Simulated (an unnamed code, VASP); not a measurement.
**One calculation of LaPb2, two programs**

```
Pb La
1.0
    -2.06634    2.06634    5.63845
     2.06634   -2.06634    5.63845
     2.06634    2.06634   -5.63845
Pb La
2 1
Direct
  0.68945 0.67489 0.99925
  0.32191 0.32203 0.01417
  0.00295 0.00353 0.01031
```

Change from the starting cell: atoms moved at random, drawn with an rms of 0.05 Å.

Alike in both runs: task single point; functional PBE; k mesh 9 × 9 × 9; occupations fermi-dirac, width 0.05 eV; no spin polarisation.

|  | VASP | unnamed code |
| --- | --- | --- |
| version | VASP 6.6.1 | unnamed code |
| potentials or method | VASP PAW PBE potentials, release 64 (Pb_d, La) | unnamed-code PAW |
| plane-wave cutoff (eV) | 520 | 420 |
| valence electrons in the cell | 39 | 39 |

```csv
,VASP,unnamed code,unnamed code less VASP
gap on the k mesh at the Fermi level (eV),none,none,-
pressure (GPa),-0.1,0.0,+0.07
largest component of the traceless stress (GPa),0.85,0.85,+0.006
rms of the force components (eV/Å),0.069,0.070,+0.0004
```

Atom by atom the forces differ by 0.001 eV/Å (rms over components). A gap of «none» marks a metal or a gap that the smearing closes.

Spin-orbit coupling is left out, which matters for the levels of La, Pb.

Run times:

|  | VASP | unnamed code |
| --- | --- | --- |
| wall time | not given | 33 s |
| run on | 1 core | 2 threads |
| processor | Intel Xeon 6975P-C (Granite Rapids) | Arm Neoverse V2 |
| launch command | `mpirun -np 1 vasp_std > vasp.out` | `dft run input.yaml --threads 2 --pin off --max-ram 5120MiB --backend cpu --events-out ev --progress --plain --runs-dir out` |

Each time is that of a single run on a host shared with other jobs, which can slow it. A time includes anything else that the run computed. The unnamed code was a development build. These times show the scale of the cost.
